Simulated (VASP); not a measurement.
# Cd3Ag (P-6m2) in VASP: settings compared

Aim: see how the results for Cd3Ag move with the level of theory and the settings. Levels: BLYP, LDA, PBEsol. Tasks: single point.

Everything below comes from runs of VASP 6.6.1. Logs are shortened: lines on timing, memory, paths and dates and some standing lists are left out, and cuts for length are marked.

**1. The cell of the first run**

The structure is hexagonal, space group P-6m2 (No. 187). Conventional cell: a = 3.105 Å, b = 3.105 Å, c = 9.646 Å, α = 90.00°, β = 90.00°, γ = 120.00°. Within 4.1 Å of Cd (site symmetry -6m2) lie 12 Cd at 3.10 to 3.11 Å. Within 3.8 Å of Cd (site symmetry 3m) lie 3 Ag at 2.91 Å and 9 Cd at 3.10 to 3.11 Å. Within 3.8 Å of Ag (site symmetry -6m2) lie 6 Cd at 2.91 Å and 6 Ag at 3.11 Å.

**2. Single point, BLYP**

INCAR reads:

```
SYSTEM = Cd3Ag
PREC     = Accurate       ! precision mode
ENCUT    = 520            ! plane-wave cutoff, eV
EDIFF    = 1E-6           ! SCF threshold, eV
ISMEAR   = -1             ! smearing method
SIGMA    = 0.15           ! smearing width, eV
LREAL    = .FALSE.        ! projectors in reciprocal space
LASPH    = .TRUE.         ! aspherical terms in the spheres
NELM     = 100            ! most SCF steps
ALGO     = Normal         ! electronic algorithm
ISIF     = 2              ! what is computed and relaxed
LWAVE    = .FALSE.        ! write WAVECAR
LCHARG   = .TRUE.         ! write CHGCAR
GGA      = B5             ! functional
ALDAX    = 1.0          
AGGAX    = 1.0          
AGGAC    = 1.0          
ALDAC    = 0.0          
LELF     = .TRUE.         ! ELF
LVHAR    = .TRUE.       
NBANDS   = 32             ! bands
```

KPOINTS reads:

```
Automatic mesh
0
G
  6 6 2
  0 0 0
```

POSCAR reads:

```
Cd3Ag
1.0
    3.1050139900      0.0000000000      0.0000000000
   -1.5525070000      2.6890210000      0.0000000000
    0.0000000000      0.0000000000      9.6463406800
Cd Ag
3 1
Direct
    0.0000000000      0.0000000000      0.5000000000
    0.6666666696      0.3333333284      0.2378099402
    0.6666666696      0.3333333284      0.7621900598
    0.0000000000      0.0000000000      0.0000000000
```

Potentials or basis: VASP PAW PBE potentials, release 64 (Cd, Ag).

On the command line:

```bash
$ cat potpaw_PBE.64/Cd/POTCAR potpaw_PBE.64/Ag/POTCAR > POTCAR
$ mpirun -np 1 vasp_std > vasp.out
```

OUTCAR:

```text
SYSTEM = Cd3Ag
   PREC = Accurate
   ENCUT = 520
   EDIFF = 1E-6
   ISMEAR = -1
   LREAL = .FALSE.
   LASPH = .TRUE.
   NELM = 100
   ISIF = 2
   GGA = B5

 ion  position               nearest neighbor table
   1  0.000  0.000  0.500-   2 3.10   3 3.10   2 3.10   3 3.10   2 3.10   3 3.10
   2  0.667  0.333  0.238-   4 2.91   4 2.91   4 2.91   1 3.10   1 3.10   1 3.10
   3  0.667  0.333  0.762-   4 2.91   4 2.91   4 2.91   1 3.10   1 3.10   1 3.10
   4  0.000  0.000  0.000-   2 2.91   3 2.91   2 2.91   3 2.91   2 2.91   3 2.91

  LATTYP: Found a hexagonal cell.
 ALAT       =     3.1050139900
 C/A-ratio  =     3.1066979766

  Lattice vectors:

 A1 = (   3.1050139900,   0.0000000000,   0.0000000000)
 A2 = (  -1.5525070000,   2.6890210000,   0.0000000000)
 A3 = (   0.0000000000,   0.0000000000,   9.6463406800)

Analysis of symmetry for initial positions (statically):
=====================================================================
 Subroutine PRICEL returns:
 Original cell was already a primitive cell.

 Routine SETGRP: Setting up the symmetry group for a
 hexagonal supercell.

 Subroutine GETGRP returns: Found 12 space group operations
 (whereof 12 operations were pure point group operations)
 out of a pool of 24 trial point group operations.

The static configuration has the point symmetry D_3h.

Analysis of symmetry for dynamics (positions and initial velocities):
=====================================================================
 Subroutine PRICEL returns:
 Original cell was already a primitive cell.

 Routine SETGRP: Setting up the symmetry group for a
 hexagonal supercell.

 Subroutine GETGRP returns: Found 12 space group operations
 (whereof 12 operations were pure point group operations)
 out of a pool of 24 trial point group operations.

The dynamic configuration has the point symmetry D_3h.

 Subroutine INISYM returns: Found 12 space group operations
 (whereof 12 operations are pure point group operations),
 and found     1 'primitive' translations

----------------------------------------------------------------------------------------

                                     Primitive cell

  volume of cell :      80.5416

  direct lattice vectors                    reciprocal lattice vectors
     3.105013990  0.000000000  0.000000000     0.322059741  0.185941278  0.000000000
    -1.552507000  2.689021000  0.000000000     0.000000000  0.371882555  0.000000000
     0.000000000  0.000000000  9.646340680     0.000000000  0.000000000  0.103666254

  length of vectors
     3.105013990  3.105013997  9.646340680     0.371882556  0.371882555  0.103666254

  position of ions in fractional coordinates (direct lattice)
     0.000000000  0.000000000  0.500000000
     0.666666670  0.333333328  0.237809940
     0.666666670  0.333333328  0.762190060
     0.000000000  0.000000000  0.000000000

  ion indices of the primitive-cell ions
   primitive index   ion index
                 1           1
                 2           2
                 3           3
                 4           4

----------------------------------------------------------------------------------------

 KPOINTS: Automatic mesh

Automatic generation of k-mesh.
 Grid dimensions read from file:
 generate k-points for:    6    6    2

 Generating k-lattice:

  Cartesian coordinates                     Fractional coordinates (reciprocal lattice)
     0.053676623  0.030990213  0.000000000     0.166666667  0.000000000  0.000000000
     0.000000000  0.061980426  0.000000000     0.000000000  0.166666667  0.000000000
     0.000000000  0.000000000  0.051833127     0.000000000  0.000000000  0.500000000

  Length of vectors
     0.061980426  0.061980426  0.051833127

  Shift w.r.t. Gamma in fractional coordinates (k-lattice)
     0.000000000  0.000000000  0.000000000

 Subroutine IBZKPT returns following result:
 ===========================================

 Found     14 irreducible k-points:

 Following reciprocal coordinates:
            Coordinates               Weight
  0.000000  0.000000  0.000000      1.000000
  0.166667 -0.000000  0.000000      6.000000
  0.333333 -0.000000  0.000000      6.000000
  0.500000 -0.000000  0.000000      3.000000
  0.166667  0.166667  0.000000      6.000000
  0.333333  0.166667  0.000000     12.000000
  0.333333  0.333333  0.000000      2.000000
  0.000000  0.000000  0.500000      1.000000
  0.166667 -0.000000  0.500000      6.000000
  0.333333 -0.000000  0.500000      6.000000
  0.500000 -0.000000  0.500000      3.000000
  0.166667  0.166667  0.500000      6.000000
  0.333333  0.166667  0.500000     12.000000
  0.333333  0.333333  0.500000      2.000000
   k-points           NKPTS =     14   k-points in BZ     NKDIM =     14   number of bands    NBANDS=     32
   number of dos      NEDOS =    301   number of ions     NIONS =      4
   total plane-waves  NPLWV =  41472
   dimension x,y,z NGX =    24 NGY =   24 NGZ =   72
   dimension x,y,z NGXF=    48 NGYF=   48 NGZF=  144
   ions per type =               3   1
   NGX,Y,Z   is equivalent  to a cutoff of  12.85, 12.85, 12.41 a.u.
   NGXF,Y,Z  is equivalent  to a cutoff of  25.70, 25.70, 24.82 a.u.
 SYSTEM =  Cd3Ag
   PREC   = accura    normal or accurate (medium, high low for compatibility)
   ISTART =      0    job   : 0-new  1-cont  2-samecut
   ICHARG =      2    charge: 1-file 2-atom 10-const
   ISPIN  =      1    spin polarized calculation?
   LNONCOLLINEAR =      F non collinear calculations
   LSORBIT =      F    spin-orbit coupling
   LASPH  =      T    aspherical Exc in radial PAW
   ENCUT  =  520.0 eV  38.22 Ry    6.18 a.u.   5.77  5.77 17.94*2*pi/ulx,y,z
   NELM   =    100;   NELMIN=  2; NELMDL= -5     # of ELM steps
   EDIFF  = 0.1E-05   stopping-criterion for ELM
   LREAL  =      F    real-space projection
   EDIFFG = 0.1E-04   stopping-criterion for IOM
   NSW    =      0    number of steps for IOM
   IBRION =     -1    ionic relax: 0-MD 1-quasi-New 2-CG
   NFREE  =      0    steps in history (QN), initial steepest desc. (CG)
   ISIF   =      2    stress and relaxation
   ISYM   =      2    0-nonsym 1-usesym 2-fastsym
   POTIM  = 0.5000    time-step for ionic-motion
   TEBEG  =    0.0;   TEEND  =   0.0 temperature during run
   PSTRESS=    0.0 pullay stress
   NELECT =      47.0000    total number of electrons
   NUPDOWN=      -1.0000    fix difference up-down
   EMIN   =  10.00;   EMAX   =-10.00  energy-range for DOS
   EFERMI =   0.00;   METHOD = LEGACY
   ISMEAR =    -1;   SIGMA  =   0.15  broadening in eV -4-tet -1-fermi 0-gaus
   EFERMI_NEDOS =   21; number of points for ismear=-14 and -15
   IALGO  =     38    algorithm
   IMIX   =      4    mixing-type and parameters
     AMIX     =   0.40;   BMIX     =  1.00
     AMIX_MAG =   1.60;   BMIX_MAG =  1.00
  volume/ion in A,a.u.               =      20.14       135.88
  Fermi-wavevector in a.u.,A,eV,Ry     =   1.368046  2.585232 25.463978  1.871550
  Thomas-Fermi vector in A             =   2.494045
   LORBIT       =      0    0 simple, 1 ext, 2 COOP (PROOUT), +10 PAW based schemes
   GGA     = B5    functional components
   LHFCALC =     F    Hartree Fock is set to
   AEXX    =    0.0000 exact exchange contribution
   IVDW    =     0    specifies the selected vdW correction
   LEPSILON=     F    determine dielectric tensor
   LRPA    =     F    only Hartree local field effects (RPA)
 non-spin polarized calculation
  energy-cutoff  :      520.00
  volume of cell :       80.54
 maximum number of plane-waves:      2180
 NGX is ok and might be reduce to    24
   NGX = 11   NGY = 11   NGZ = 35

 number of electron      47.0000009 magnetization

 Free energy of the ion-electron system (eV)
  ---------------------------------------------------
  ext. energy  EPLUGINS =         0.00000000
  ---------------------------------------------------
  free energy    TOTEN  =        -2.11105376 eV

  energy without entropy =       -1.99145062  energy(sigma->0) =       -2.05125219

 E-fermi :   5.0217     XC(G=0): -10.8164

 val. band max:        5.0010745088   @ k =   0.0000   0.0000   0.0000
 cond. band min:       5.0462388453   @ k =   0.5000  -0.0000   0.0000
 fundamental gap:      0.0451643365
 Fermi energy:         5.0216720977

 k-point     1 :       0.0000    0.0000    0.0000
  band No.  band energies     occupation
      1      -5.0615      2.00000
      2      -4.8539      2.00000
      3      -4.6788      2.00000
      4      -4.5766      2.00000
      5      -4.5766      2.00000
      6      -4.5586      2.00000
[... 24 lines left out ...]
     31      18.6828      0.00000
     32      18.6853      0.00000

 k-point     2 :       0.1667   -0.0000    0.0000
  band No.  band energies     occupation
      1      -4.9391      2.00000
      2      -4.7669      2.00000
      3      -4.6676      2.00000
      4      -4.6084      2.00000
      5      -4.5985      2.00000
      6      -4.5110      2.00000
[... 24 lines left out ...]
     31      15.0901      0.00000
     32      16.9159      0.00000

 k-point     3 :       0.3333   -0.0000    0.0000
  band No.  band energies     occupation
      1      -5.0859      2.00000
      2      -4.9578      2.00000
      3      -4.8933      2.00000
      4      -4.8184      2.00000
      5      -4.7353      2.00000
      6      -4.5121      2.00000
[... 24 lines left out ...]
     31      14.4421      0.00000
     32      14.8465      0.00000

 k-point     4 :       0.5000   -0.0000    0.0000
  band No.  band energies     occupation
      1      -5.1995      2.00000
      2      -5.0749      2.00000
      3      -5.0215      2.00000
      4      -4.9783      2.00000
      5      -4.8620      2.00000
      6      -4.6158      2.00000
[... 24 lines left out ...]
     31      11.7610      0.00000
     32      14.0346      0.00000

 k-point     5 :       0.1667    0.1667    0.0000
  band No.  band energies     occupation
      1      -4.8601      2.00000
      2      -4.7996      2.00000
      3      -4.7799      2.00000
      4      -4.6356      2.00000
      5      -4.5948      2.00000
      6      -4.5802      2.00000
[... 234 lines left out ...]
     31      12.9996      0.00000
     32      13.3752      0.00000

 k-point    12 :       0.1667    0.1667    0.5000
  band No.  band energies     occupation
      1      -4.8525      2.00000
      2      -4.8075      2.00000
      3      -4.7626      2.00000
      4      -4.6429      2.00000
      5      -4.5976      2.00000
      6      -4.5964      2.00000
[... 24 lines left out ...]
     31      13.8950      0.00000
     32      14.4047      0.00000

 k-point    13 :       0.3333    0.1667    0.5000
  band No.  band energies     occupation
      1      -4.9784      2.00000
      2      -4.9613      2.00000
      3      -4.8689      2.00000
      4      -4.8026      2.00000
      5      -4.6634      2.00000
      6      -4.6377      2.00000
[... 24 lines left out ...]
     31      12.2711      0.00000
     32      12.5598      0.00000

 k-point    14 :       0.3333    0.3333    0.5000
  band No.  band energies     occupation
      1      -4.9094      2.00000
      2      -4.8087      2.00000
      3      -4.7543      2.00000
      4      -4.6121      2.00000
      5      -4.5946      2.00000
      6      -4.5593      2.00000
[... 24 lines left out ...]
     31       9.0277      0.00000
     32      10.0464      0.00000

------------------------ aborting loop because EDIFF is reached ----------------------------------------

  FORCE on cell =-STRESS in cart. coord.  units (eV):
  Direction    XX          YY          ZZ          XY          YZ          ZX
  --------------------------------------------------------------------------------------
  -------------------------------------------------------------------------------------
  Total        4.3194601      4.3194602      4.1557583     -0.0000000     -0.0000000     -0.0000000
  in kB       85.9250320     85.9250323     82.6685862     -0.0000002     -0.0000000     -0.0000000
  external PRESSURE =      84.8395501 kB  Pullay stress =       0.0000000 kB

 VOLUME and BASIS-vectors are now :
 -----------------------------------------------------------------------------
  energy-cutoff  :      520.00
  volume of cell :       80.54
      direct lattice vectors                 reciprocal lattice vectors
     3.105013990  0.000000000  0.000000000     0.322059741  0.185941278  0.000000000
    -1.552507000  2.689021000  0.000000000     0.000000000  0.371882555  0.000000000
     0.000000000  0.000000000  9.646340680     0.000000000  0.000000000  0.103666254

 POSITION                                       TOTAL-FORCE (eV/Angst)
 -----------------------------------------------------------------------------------
      0.00000      0.00000      4.82317         0.000000     -0.000000     -0.000000
      1.55251      0.89634      2.29400        -0.000000      0.000000      0.131203
      1.55251      0.89634      7.35234        -0.000000     -0.000000     -0.131203
      0.00000      0.00000      0.00000         0.000000     -0.000000     -0.000000
 -----------------------------------------------------------------------------------
    total drift:                               -0.000010      0.000008     -0.000000

  FREE ENERGIE OF THE ION-ELECTRON SYSTEM (eV)
  ---------------------------------------------------
  free  energy   TOTEN  =        -2.1110537580 eV

  energy  without entropy=       -1.9914506244  energy(sigma->0) =       -2.05125219
```

Wall time 39 s (1 thread of Intel Xeon Platinum 8375C at 2.90GHz (Ice Lake), shared host); peak memory 0.2 GiB.

What came out:

```
Free energy   : -2.1111 eV
Pressure      : 8.5 GPa
Largest force : 0.131 eV/Å
```

Forces in eV/Å, atoms in the order of the input:
```
Cd   0.000  0.000  0.000
Cd   0.000  0.000  0.131
Cd   0.000  0.000 -0.131
Ag   0.000  0.000  0.000
```

Caveat: the k points lie up to 0.39 Å⁻¹ apart; the PAW data sets were made with another functional, which shifts forces and pressure a little.

**3. Single point, LDA**

INCAR reads:

```
SYSTEM = Cd3Ag
PREC = Accurate
ENCUT = 520
EDIFF = 1E-7
ISMEAR = -1
SIGMA = 0.15
LREAL = .FALSE.
LASPH = .TRUE.
NELM = 100
ALGO = Normal
ISIF = 2
LWAVE = .FALSE.
LCHARG = .FALSE.
NBANDS = 32
```

KPOINTS is that of step 2.

POSCAR is that of step 2.

Potentials or basis: VASP PAW LDA potentials, release 64 (Cd, Ag).

On the command line:

```bash
$ cat potpaw_LDA.64/Cd/POTCAR potpaw_LDA.64/Ag/POTCAR > POTCAR
$ mpirun -np 1 vasp_std > vasp.out
```

Run time: 22 s. Hardware: 1 thread of Intel Xeon Platinum 8375C at 2.90GHz (Ice Lake), shared host; peak memory 0.17 GiB.

Results (log left out):

* Free energy: -8.3226 eV
* Pressure: -5.5 GPa
* Largest force: 0.037 eV/Å

Forces in eV/Å, atoms in the order of the input:
```
Cd   0.000  0.000  0.000
Cd   0.000  0.000 -0.037
Cd   0.000  0.000  0.037
Ag   0.000  0.000  0.000
```

Stress tensor (GPa, compression positive):
```
-5.15  0.00  0.00
 0.00 -5.15  0.00
 0.00  0.00 -6.32
```

Levels at points of the mesh, in eV from the Fermi level:
```
           k point  band 20  band 21  band 22  band 23  band 24  band 25  band 26  band 27  band 28  band 29
(0.00, 0.00, 0.00)    -5.01    -5.01    -4.44    -4.44    -1.99     0.05     7.87     8.50    12.65    12.65
(0.50, 0.00, 0.00)    -3.87    -2.80    -2.23    -1.84    -1.16     0.09     0.67     3.96     4.02     5.34
(0.00, 0.00, 0.50)    -5.01    -4.77    -4.44    -4.44    -4.12     2.80     3.96    12.76    12.80    12.80
(0.50, 0.00, 0.50)    -3.87    -2.49    -2.47    -2.06    -1.45     1.16     1.53     1.87     2.88     7.26
```

Caveat: the k points lie up to 0.39 Å⁻¹ apart.

**4. Single point, PBEsol**

INCAR reads:

```
SYSTEM = Cd3Ag
PREC = Accurate ; ENCUT = 520
EDIFF = 1E-6 ; ISMEAR = -1
SIGMA = 0.15 ; LREAL = .FALSE.
LASPH = .TRUE. ; NELM = 100
ALGO = Normal ; ISIF = 2
LWAVE = .FALSE. ; LCHARG = .FALSE.
GGA = PS ; NBANDS = 32
```

KPOINTS is that of step 3.

POSCAR is that of step 3.

Potentials or basis: VASP PAW PBE potentials, release 64 (Cd, Ag).

On the command line:

```bash
$ cat potpaw_PBE.64/Cd/POTCAR potpaw_PBE.64/Ag/POTCAR > POTCAR
$ mpirun -np 1 vasp_std > vasp.out
```

Run time: 24 s. Hardware: 1 thread of Intel Xeon Platinum 8375C at 2.90GHz (Ice Lake), shared host; peak memory 0.2 GiB.

It converged, with:

```yaml
Free_energy: -6.9670 eV
Pressure: -2.4 GPa
Largest_force: 0.028 eV/Å
```

Forces in eV/Å, atoms in the order of the input:
```
Cd   0.000  0.000  0.000
Cd   0.000  0.000  0.028
Cd   0.000  0.000 -0.028
Ag   0.000  0.000  0.000
```

Stress tensor (GPa, compression positive):
```
-2.14  0.00  0.00
 0.00 -2.14  0.00
 0.00  0.00 -3.03
```

Levels at points of the mesh, in eV from the Fermi level:
```csv
k point,band 20,band 21,band 22,band 23,band 24,band 25,band 26,band 27,band 28,band 29
"(0.00, 0.00, 0.00)",-5.01,-5.01,-4.44,-4.44,-2.01,0.07,7.87,8.50,12.74,12.74
"(0.50, 0.00, 0.00)",-3.87,-2.81,-2.22,-1.86,-1.17,0.11,0.70,3.96,4.05,5.40
"(0.00, 0.00, 0.50)",-5.01,-4.76,-4.44,-4.44,-4.13,2.80,3.96,12.72,12.89,12.89
"(0.50, 0.00, 0.50)",-3.87,-2.51,-2.46,-2.07,-1.44,1.19,1.54,1.89,2.87,7.30
```

Caveat: the k points lie up to 0.39 Å⁻¹ apart; the PAW data sets were made with another functional, which shifts forces and pressure a little.

**5. Overview**

```tsv
level	potentials or basis	gap on the mesh (eV)	pressure (GPa)	largest force (eV/Å)
BLYP	VASP PAW PBE potentials, release 64 (Cd, Ag)	none	8.5	0.13
LDA	VASP PAW LDA potentials, release 64 (Cd, Ag)	none	-5.5	0.04
PBEsol	VASP PAW PBE potentials, release 64 (Cd, Ag)	none	-2.4	0.03
```

Alike in all rows: task single point; no spin polarisation; cell as given; k mesh 6 × 6 × 2; cutoff (eV) 520; smearing fermi-dirac 0.15 eV.

Caveats: all runs use coarse meshes; the PAW data sets were made with another functional, which shifts forces and pressure a little (some runs).

Absolute energies hang on the potentials; compare differences alone.
